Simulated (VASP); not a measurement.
# BePd (P4/mmm) in VASP: a series of runs

BePd is run at these levels: PBEsol; tasks: single point.

Everything below comes from runs of VASP 6.6.1. Logs are shortened: lines on timing, memory, paths and dates and some standing lists are left out, and cuts for length are marked.

### Step 1. The cell of the first run

The structure is tetragonal, space group P4/mmm (No. 123). Conventional cell: a = 2.771 Å, b = 2.771 Å, c = 2.855 Å, α = 90.00°, β = 90.00°, γ = 90.00°. Within 3.2 Å of Be (site symmetry 4/mmm) lie 8 Pd at 2.42 Å and 6 Be at 2.77 to 2.86 Å. Pd (site symmetry 4/mmm) has 8 Be at 2.42 Å and 6 Pd at 2.77 to 2.86 Å within 3.2 Å.

### Step 2. Single point, PBEsol (strain -0.015 along x and y, +0.015 along z)

INCAR

```
ALGO = Fast
EDIFF = 1E-7
ENCUT = 520
GGA = PS
ISIF = 2
ISMEAR = 0
LASPH = T
LCHARG = T
LELF = T
LREAL = F
LVHAR = T
LWAVE = F
NBANDS = 13
NELM = 80
PREC = Accurate
SIGMA = 0.15
```

KPOINTS

```
k-points
0
Gamma
  16 16 16
```

POSCAR

```
BePd
1.0
    2.7708050000      0.0000000000      0.0000000000
    0.0000000000      2.7708050000      0.0000000000
    0.0000000000      0.0000000000      2.8551950000
Be Pd
1 1
Direct
    0.0000000000      0.0000000000      0.0000000000
    0.5000000000      0.5000000000      0.5000000000
```

Potentials or basis: VASP PAW PBE potentials, release 64 (Be, Pd).

Launch:

```bash
$ cat potpaw_PBE.64/Be/POTCAR potpaw_PBE.64/Pd/POTCAR > POTCAR
$ mpirun -np 1 vasp_std > vasp.out
```

OUTCAR:

```text
EDIFF = 1E-7
   ENCUT = 520
   GGA = PS
   ISIF = 2
   ISMEAR = 0
   LASPH = T
   LREAL = F
   NELM = 80
   PREC = Accurate

 ion  position               nearest neighbor table
   1  0.000  0.000  0.000-   2 2.42   2 2.42   2 2.42   2 2.42   2 2.42   2 2.42   2 2.42   2 2.42

   2  0.500  0.500  0.500-   1 2.42   1 2.42   1 2.42   1 2.42   1 2.42   1 2.42   1 2.42   1 2.42

  LATTYP: Found a simple tetragonal cell.
 ALAT       =     2.7708050000
 C/A-ratio  =     1.0304568528

  Lattice vectors:

 A1 = (   2.7708050000,   0.0000000000,   0.0000000000)
 A2 = (   0.0000000000,   2.7708050000,   0.0000000000)
 A3 = (   0.0000000000,   0.0000000000,   2.8551950000)

Analysis of symmetry for initial positions (statically):
=====================================================================
 Subroutine PRICEL returns:
 Original cell was already a primitive cell.

 Routine SETGRP: Setting up the symmetry group for a
 simple tetragonal supercell.

 Subroutine GETGRP returns: Found 16 space group operations
 (whereof 16 operations were pure point group operations)
 out of a pool of 16 trial point group operations.

The static configuration has the point symmetry D_4h.

Analysis of symmetry for dynamics (positions and initial velocities):
=====================================================================
 Subroutine PRICEL returns:
 Original cell was already a primitive cell.

 Routine SETGRP: Setting up the symmetry group for a
 simple tetragonal supercell.

 Subroutine GETGRP returns: Found 16 space group operations
 (whereof 16 operations were pure point group operations)
 out of a pool of 16 trial point group operations.

The dynamic configuration has the point symmetry D_4h.

 Subroutine INISYM returns: Found 16 space group operations
 (whereof 16 operations are pure point group operations),
 and found     1 'primitive' translations

----------------------------------------------------------------------------------------

                                     Primitive cell

  volume of cell :      21.9204

  direct lattice vectors                    reciprocal lattice vectors
     2.770805000  0.000000000  0.000000000     0.360905946  0.000000000  0.000000000
     0.000000000  2.770805000  0.000000000     0.000000000  0.360905946  0.000000000
     0.000000000  0.000000000  2.855195000     0.000000000  0.000000000  0.350238775

  length of vectors
     2.770805000  2.770805000  2.855195000     0.360905946  0.360905946  0.350238775

  position of ions in fractional coordinates (direct lattice)
     0.000000000  0.000000000  0.000000000
     0.500000000  0.500000000  0.500000000

  ion indices of the primitive-cell ions
   primitive index   ion index
                 1           1
                 2           2

----------------------------------------------------------------------------------------

 KPOINTS: k-points

Automatic generation of k-mesh.
 Grid dimensions read from file:
 generate k-points for:   16   16   16

 Generating k-lattice:

  Cartesian coordinates                     Fractional coordinates (reciprocal lattice)
     0.022556622  0.000000000  0.000000000     0.062500000  0.000000000  0.000000000
     0.000000000  0.022556622  0.000000000     0.000000000  0.062500000  0.000000000
     0.000000000  0.000000000  0.021889923     0.000000000  0.000000000  0.062500000

  Length of vectors
     0.022556622  0.022556622  0.021889923

  Shift w.r.t. Gamma in fractional coordinates (k-lattice)
     0.000000000  0.000000000  0.000000000

 Subroutine IBZKPT returns following result:
 ===========================================

 Found    405 irreducible k-points:

 Following reciprocal coordinates:
            Coordinates               Weight
  0.000000  0.000000  0.000000      1.000000
  0.062500  0.000000  0.000000      4.000000
  0.125000  0.000000  0.000000      4.000000
  0.187500  0.000000  0.000000      4.000000
  0.250000  0.000000  0.000000      4.000000
  0.312500  0.000000  0.000000      4.000000
[... 16 lines left out ...]
  0.437500  0.125000  0.000000      8.000000
  0.500000  0.125000  0.000000      4.000000
 [... further k-points ...]
   k-points           NKPTS =    405   k-points in BZ     NKDIM =    405   number of bands    NBANDS=     13
   number of dos      NEDOS =    301   number of ions     NIONS =      2
   total plane-waves  NPLWV =  13824
   dimension x,y,z NGX =    24 NGY =   24 NGZ =   24
   dimension x,y,z NGXF=    48 NGYF=   48 NGZF=   48
   ions per type =               1   1
   NGX,Y,Z   is equivalent  to a cutoff of  14.40, 14.40, 13.97 a.u.
   NGXF,Y,Z  is equivalent  to a cutoff of  28.80, 28.80, 27.95 a.u.
 SYSTEM =  unknown system
   PREC   = accura    normal or accurate (medium, high low for compatibility)
   ISTART =      0    job   : 0-new  1-cont  2-samecut
   ICHARG =      2    charge: 1-file 2-atom 10-const
   ISPIN  =      1    spin polarized calculation?
   LNONCOLLINEAR =      F non collinear calculations
   LSORBIT =      F    spin-orbit coupling
   LASPH  =      T    aspherical Exc in radial PAW
   ENCUT  =  520.0 eV  38.22 Ry    6.18 a.u.   5.15  5.15  5.31*2*pi/ulx,y,z
   NELM   =     80;   NELMIN=  2; NELMDL= -5     # of ELM steps
   EDIFF  = 0.1E-06   stopping-criterion for ELM
   LREAL  =      F    real-space projection
   EDIFFG = 0.1E-05   stopping-criterion for IOM
   NSW    =      0    number of steps for IOM
   IBRION =     -1    ionic relax: 0-MD 1-quasi-New 2-CG
   NFREE  =      0    steps in history (QN), initial steepest desc. (CG)
   ISIF   =      2    stress and relaxation
   ISYM   =      2    0-nonsym 1-usesym 2-fastsym
   POTIM  = 0.5000    time-step for ionic-motion
   TEBEG  =    0.0;   TEEND  =   0.0 temperature during run
   PSTRESS=    0.0 pullay stress
   NELECT =      12.0000    total number of electrons
   NUPDOWN=      -1.0000    fix difference up-down
   EMIN   =  10.00;   EMAX   =-10.00  energy-range for DOS
   EFERMI =   0.00;   METHOD = LEGACY
   ISMEAR =     0;   SIGMA  =   0.15  broadening in eV -4-tet -1-fermi 0-gaus
   EFERMI_NEDOS =   21; number of points for ismear=-14 and -15
   IALGO  =     68    algorithm
   IMIX   =      4    mixing-type and parameters
     AMIX     =   0.40;   BMIX     =  1.00
     AMIX_MAG =   1.60;   BMIX_MAG =  1.00
  volume/ion in A,a.u.               =      10.96        73.96
  Fermi-wavevector in a.u.,A,eV,Ry     =   1.339222  2.530763 24.402272  1.793516
  Thomas-Fermi vector in A             =   2.467631
   LORBIT       =      0    0 simple, 1 ext, 2 COOP (PROOUT), +10 PAW based schemes
   GGA     = PS    functional components
   LHFCALC =     F    Hartree Fock is set to
   AEXX    =    0.0000 exact exchange contribution
   IVDW    =     0    specifies the selected vdW correction
   LEPSILON=     F    determine dielectric tensor
   LRPA    =     F    only Hartree local field effects (RPA)
 non-spin polarized calculation
 RMM-DIIS sequential band-by-band and
 Gauss-broadening in eV      SIGMA  =   0.15
  energy-cutoff  :      520.00
  volume of cell :       21.92
 maximum number of plane-waves:       608
 NGX is ok and might be reduce to    24
   NGX = 11   NGY = 11   NGZ = 11

 number of electron      12.0000001 magnetization

 Free energy of the ion-electron system (eV)
  ---------------------------------------------------
  ext. energy  EPLUGINS =         0.00000000
  ---------------------------------------------------
  free energy    TOTEN  =       -11.21415537 eV

  energy without entropy =      -11.20621941  energy(sigma->0) =      -11.21018739

 E-fermi :  10.0047     XC(G=0): -12.5838

 val. band max:        9.9903856212   @ k =   0.5000   0.3750   0.1250
 cond. band min:      10.0099225128   @ k =   0.5000   0.2500   0.0000
 fundamental gap:      0.0195368915
 Fermi energy:        10.0046799857

 k-point     1 :       0.0000    0.0000    0.0000
  band No.  band energies     occupation
      1       0.2079      2.00000
      2       4.2455      2.00000
      3       4.3414      2.00000
      4       7.6185      2.00000
      5       7.6185      2.00000
      6       7.7505      2.00000
      7      14.8331      0.00000
      8      15.7166      0.00000
      9      15.7166      0.00000
     10      24.1743      0.00000
     11      24.5572      0.00000
     12      27.1816      0.00000
     13      33.1574      0.00000

 k-point     2 :       0.0625    0.0000    0.0000
  band No.  band energies     occupation
      1       0.2859      2.00000
      2       4.2814      2.00000
      3       4.3690      2.00000
      4       7.5290      2.00000
      5       7.6245      2.00000
      6       7.6722      2.00000
      7      14.9926      0.00000
      8      15.4031      0.00000
      9      15.8617      0.00000
     10      24.0893      0.00000
     11      24.7980      0.00000
     12      27.2521      0.00000
     13      33.0407      0.00000

 k-point     3 :       0.1250    0.0000    0.0000
  band No.  band energies     occupation
      1       0.5138      2.00000
      2       4.3649      2.00000
      3       4.4689      2.00000
      4       7.2893      2.00000
      5       7.4602      2.00000
      6       7.6417      2.00000
      7      14.6085      0.00000
      8      15.4429      0.00000
      9      16.2745      0.00000
     10      23.7618      0.00000
     11      25.3190      0.00000
     12      27.5930      0.00000
     13      32.0742      0.00000
[... 305 lines left out ...]
 k-point    23 :       0.4375    0.1250    0.0000
  band No.  band energies     occupation
      1       3.0774      2.00000
      2       4.7681      2.00000
      3       5.0391      2.00000
      4       5.9945      2.00000
      5       6.7182      2.00000
      6       7.5533      2.00000
      7      10.3593      0.00083
      8      18.6732      0.00000
      9      19.6040      0.00000
     10      22.2281      0.00000
     11      23.5159      0.00000
     12      25.2454      0.00000
     13      26.5848      0.00000

 k-point    24 :       0.5000    0.1250    0.0000
  band No.  band energies     occupation
      1       3.2588      2.00000
      2       4.6743      2.00000
      3       5.0534      2.00000
      4       5.9440      2.00000
      5       6.8053      2.00000
      6       7.5621      2.00000
      7      10.1409      0.19907
      8      18.9158      0.00000
      9      19.8789      0.00000
     10      22.2482      0.00000
     11      23.0956      0.00000
     12      24.8823      0.00000
     13      26.5222      0.00000

 [... further k-points ...]
[... 5 lines left out ...]
  --------------------------------------------------------------------------------------
  -------------------------------------------------------------------------------------
  Total        0.0167755      0.0167755     -0.0106975      0.0000000     -0.0000000      0.0000000
  in kB        1.2261363      1.2261363     -0.7818921      0.0000000     -0.0000000      0.0000000
  external PRESSURE =       0.5567935 kB  Pullay stress =       0.0000000 kB

 VOLUME and BASIS-vectors are now :
 -----------------------------------------------------------------------------
  energy-cutoff  :      520.00
  volume of cell :       21.92
      direct lattice vectors                 reciprocal lattice vectors
     2.770805000  0.000000000  0.000000000     0.360905946  0.000000000  0.000000000
     0.000000000  2.770805000  0.000000000     0.000000000  0.360905946  0.000000000
     0.000000000  0.000000000  2.855195000     0.000000000  0.000000000  0.350238775

 POSITION                                       TOTAL-FORCE (eV/Angst)
 -----------------------------------------------------------------------------------
      0.00000      0.00000      0.00000         0.000000      0.000000      0.000000
      1.38540      1.38540      1.42760         0.000000      0.000000      0.000000
 -----------------------------------------------------------------------------------
    total drift:                                0.000000     -0.000000     -0.000000

  FREE ENERGIE OF THE ION-ELECTRON SYSTEM (eV)
  ---------------------------------------------------
  free  energy   TOTEN  =       -11.2141553687 eV

  energy  without entropy=      -11.2062194147  energy(sigma->0) =      -11.21018739
```

It took 38 s on 1 thread of Intel Xeon 6975P-C (Granite Rapids), shared host; peak memory 0.24 GiB.

What came out:

```
Free energy            : -11.2142 eV
Pressure               : 0.1 GPa
Band gap on the k mesh : zero (bands 6 and 7 overlap by 6.19 eV)
```

Stress tensor (GPa, compression positive):
```
 0.12  0.00  0.00
 0.00  0.12  0.00
 0.00  0.00 -0.08
```

Levels at points of the mesh, in eV from the Fermi level:
```csv
k point,band 4,band 5,band 6,band 7,band 8,band 9
"(0.00, 0.00, 0.00)",-2.39,-2.39,-2.25,4.83,5.71,5.71
"(0.50, 0.00, 0.00)",-4.14,-3.86,-2.23,0.16,10.10,10.55
"(0.50, 0.50, 0.00)",-3.53,-1.78,-1.78,-1.18,5.85,6.38
"(0.00, 0.00, 0.50)",-3.81,-3.81,-2.13,-0.30,10.42,10.42
"(0.50, 0.00, 0.50)",-3.26,-2.04,-1.90,-1.33,5.43,6.10
"(0.50, 0.50, 0.50)",-1.29,-1.12,4.85,5.60,5.63,5.63
```

Caveat: the cell differs from its parent crystal (strain -0.015 along x and y, +0.015 along z); the PAW data sets were made with another functional, which shifts forces and pressure a little.

### Step 3. Single point, PBEsol (strain -0.015 along x and y, +0.030 along z)

INCAR

```
SYSTEM = BePd
PREC = Accurate
ENCUT = 520
EDIFF = 1E-7
ISMEAR = 0
SIGMA = 0.15
LREAL = .False.
LASPH = .True.
NELM = 60
ALGO = Fast
ISIF = 2
LWAVE = .False.
LCHARG = .False.
GGA = PS
NBANDS = 13
```

KPOINTS

```
Automatic mesh
0
Gamma
  16 16 16
  0 0 0
```

POSCAR: that of step 2 with these lines changed.

```diff
@@ -4,3 +4,3 @@
     0.0000000000      2.7708050000      0.0000000000
-    0.0000000000      0.0000000000      2.8551950000
+    0.0000000000      0.0000000000      2.8973900000
 Be Pd
```

Potentials or basis: VASP PAW PBE potentials, release 64 (Be, Pd).

Launch:

```bash
$ cat potpaw_PBE.64/Be/POTCAR potpaw_PBE.64/Pd/POTCAR > POTCAR
$ mpirun -np 1 vasp_std > vasp.out
```

It took 37 s on 1 thread of Intel Xeon 6975P-C (Granite Rapids), shared host; peak memory 0.24 GiB.

It converged, with:

* Free energy: -11.2111 eV
* Pressure: -2.6 GPa
* Band gap on the k mesh: zero (bands 6 and 7 overlap by 6.15 eV)

Stress tensor (GPa, compression positive):
```
-2.27  0.00  0.00
 0.00 -2.27  0.00
 0.00  0.00 -3.12
```

Levels at points of the mesh, in eV from the Fermi level:
| k point | band 4 | band 5 | band 6 | band 7 | band 8 | band 9 |
| --- | --- | --- | --- | --- | --- | --- |
| (0.00, 0.00, 0.00) | -2.35 | -2.35 | -2.15 | 4.56 | 5.86 | 5.86 |
| (0.50, 0.00, 0.00) | -4.14 | -3.73 | -2.18 | 0.25 | 9.91 | 10.56 |
| (0.50, 0.50, 0.00) | -3.52 | -1.65 | -1.65 | -1.10 | 5.91 | 6.38 |
| (0.00, 0.00, 0.50) | -3.66 | -3.66 | -2.05 | -0.43 | 10.38 | 10.38 |
| (0.50, 0.00, 0.50) | -3.12 | -2.02 | -1.81 | -1.33 | 5.30 | 5.95 |
| (0.50, 0.50, 0.50) | -1.30 | -1.05 | 4.82 | 5.58 | 5.63 | 5.63 |

Caveat: the cell differs from its parent crystal (strain -0.015 along x and y, +0.030 along z); the PAW data sets were made with another functional, which shifts forces and pressure a little.

### Step 4. Single point, PBEsol (strain +0.015 along x and y, -0.030 along z)

INCAR

```
PREC = Accurate
ENCUT = 520
EDIFF = 1E-7
ISMEAR = 0
SIGMA = 0.15
LREAL = F
LASPH = T
NELM = 60
ALGO = Fast
ISIF = 2
LWAVE = F
LCHARG = F
GGA = PS
NBANDS = 13
```

KPOINTS

```
Automatic mesh
0
Gamma
  16 16 16
```

POSCAR

```
BePd
1.0
    2.8551950000      0.0000000000      0.0000000000
    0.0000000000      2.8551950000      0.0000000000
    0.0000000000      0.0000000000      2.7286100000
Be Pd
1 1
Direct
    0.0000000000      0.0000000000      0.0000000000
    0.5000000000      0.5000000000      0.5000000000
```

Launch:

```bash
$ cat potpaw_PBE.64/Be/POTCAR potpaw_PBE.64/Pd/POTCAR > POTCAR
$ mpirun -np 1 vasp_std > vasp.out
```

It took 32 s on 1 thread of Intel Xeon 6975P-C (Granite Rapids), shared host; peak memory 0.24 GiB.

It converged, with:

- Free energy: -11.2027 eV
- Pressure: -2.4 GPa
- Band gap on the k mesh: zero (bands 6 and 7 overlap by 6.22 eV)

Stress tensor (GPa, compression positive):
```
-4.34  0.00  0.00
 0.00 -4.34  0.00
 0.00  0.00  1.62
```

Levels at points of the mesh, in eV from the Fermi level:
```
           k point  band 2  band 3  band 4  band 5  band 6  band 7  band 8  band 9  band 10  band 11
(0.00, 0.00, 0.00)   -5.63   -5.49   -2.41   -2.18   -2.18    4.99    4.99    6.34    14.09    14.34
(0.50, 0.00, 0.00)   -5.16   -4.81   -3.95   -3.51   -2.06   -0.19   10.00   10.71    11.45    14.07
(0.50, 0.50, 0.00)   -5.08   -3.06   -3.06   -2.00   -2.00   -1.39    5.07    5.82     9.48    16.46
(0.00, 0.00, 0.50)   -4.90   -4.33   -4.01   -4.01   -2.22    0.51   10.19   10.19    11.29    14.38
(0.50, 0.00, 0.50)   -4.71   -3.49   -3.31   -1.84   -1.60   -1.15    5.76    6.26     8.59    15.52
(0.50, 0.50, 0.50)   -6.40   -6.24   -1.28   -1.02    4.83    5.60    5.60    5.68     6.42     6.97
```

Caveat: the cell differs from its parent crystal (strain +0.015 along x and y, -0.030 along z); the stress differs along the axes, from -4 to 2 GPa; the PAW data sets were made with another functional, which shifts forces and pressure a little.

### Step 5. Single point, PBEsol (strain +0.000 along x and y, +0.015 along z)

INCAR

```
SYSTEM = BePd
PREC = Accurate
ENCUT = 520
EDIFF = 1E-6
ISMEAR = 0
SIGMA = 0.15
LREAL = .FALSE.
LASPH = .TRUE.
NELM = 100
ALGO = Fast
ISIF = 2
LWAVE = .FALSE.
LCHARG = .FALSE.
GGA = PS
NBANDS = 13
```

KPOINTS

```
Automatic mesh
0
G
  16 16 16
  0 0 0
```

POSCAR

```
BePd
1.0
    2.8130000000      0.0000000000      0.0000000000
    0.0000000000      2.8130000000      0.0000000000
    0.0000000000      0.0000000000      2.8551950000
Be Pd
1 1
Direct
    0.0000000000      0.0000000000      0.0000000000
    0.5000000000      0.5000000000      0.5000000000
```

Launch:

```bash
$ cat potpaw_PBE.64/Be/POTCAR potpaw_PBE.64/Pd/POTCAR > POTCAR
$ mpirun -np 1 vasp_std > vasp.out
```

Run time: 30 s. Hardware: 1 thread of Intel Xeon 6975P-C (Granite Rapids), shared host; peak memory 0.24 GiB.

Results (log left out):

| Quantity | Value |
| --- | --- |
| Free energy | -11.2028 eV |
| Pressure | -5.5 GPa |
| Band gap on the k mesh | zero (bands 6 and 7 overlap by 6.02 eV) |

Levels at points of the mesh, in eV from the Fermi level:
```
           k point  band 3  band 4  band 5  band 6  band 7  band 8  band 9  band 10
(0.00, 0.00, 0.00)   -5.47   -2.31   -2.31   -2.25    5.07    5.51    5.51    14.06
(0.50, 0.00, 0.00)   -4.59   -3.90   -3.77   -2.17    0.04   10.01   10.23    11.35
(0.50, 0.50, 0.00)   -3.35   -3.35   -1.75   -1.75   -1.23    5.50    6.04     8.58
(0.00, 0.00, 0.50)   -4.74   -3.74   -3.74   -2.12   -0.18   10.17   10.17    11.44
(0.50, 0.00, 0.50)   -3.28   -3.22   -1.87   -1.80   -1.30    5.29    5.90     8.86
(0.50, 0.50, 0.50)   -6.25   -1.24   -1.17    4.71    5.52    5.54    5.54     6.60
```

Caveat: the cell differs from its parent crystal (strain +0.000 along x and y, +0.015 along z); the cell stands under tension; the PAW data sets were made with another functional, which shifts forces and pressure a little.

### Step 6. The runs side by side

| cell | further INCAR settings | gap on the mesh (eV) | pressure (GPa) |
| --- | --- | --- | --- |
| a = 2.771, b = 2.771, c = 2.855 Å, 2 atoms | ALGO = Fast; EDIFF = 1e-07; NBANDS = 13 | none | 0.1 |
| a = 2.771, b = 2.771, c = 2.897 Å, 2 atoms | ALGO = Fast; EDIFF = 1e-07; NBANDS = 13 | none | -2.6 |
| a = 2.855, b = 2.855, c = 2.729 Å, 2 atoms | ALGO = Fast; EDIFF = 1e-07; NBANDS = 13 | none | -2.4 |
| a = 2.813, b = 2.813, c = 2.855 Å, 2 atoms | ALGO = Fast; EDIFF = 1e-06; NBANDS = 13 | none | -5.5 |

Alike in all rows: task single point; level PBEsol; potentials or basis VASP PAW PBE potentials, release 64 (Be, Pd); no spin polarisation; k mesh 16 × 16 × 16; cutoff (eV) 520; smearing gaussian 0.15 eV.

Caveats: the PAW data sets were made with another functional, which shifts forces and pressure a little; the stress differs along the axes, from -4 to 2 GPa (at least some runs); the cell stands under tension (at least some runs).

Absolute energies hang on the potentials; compare differences alone.
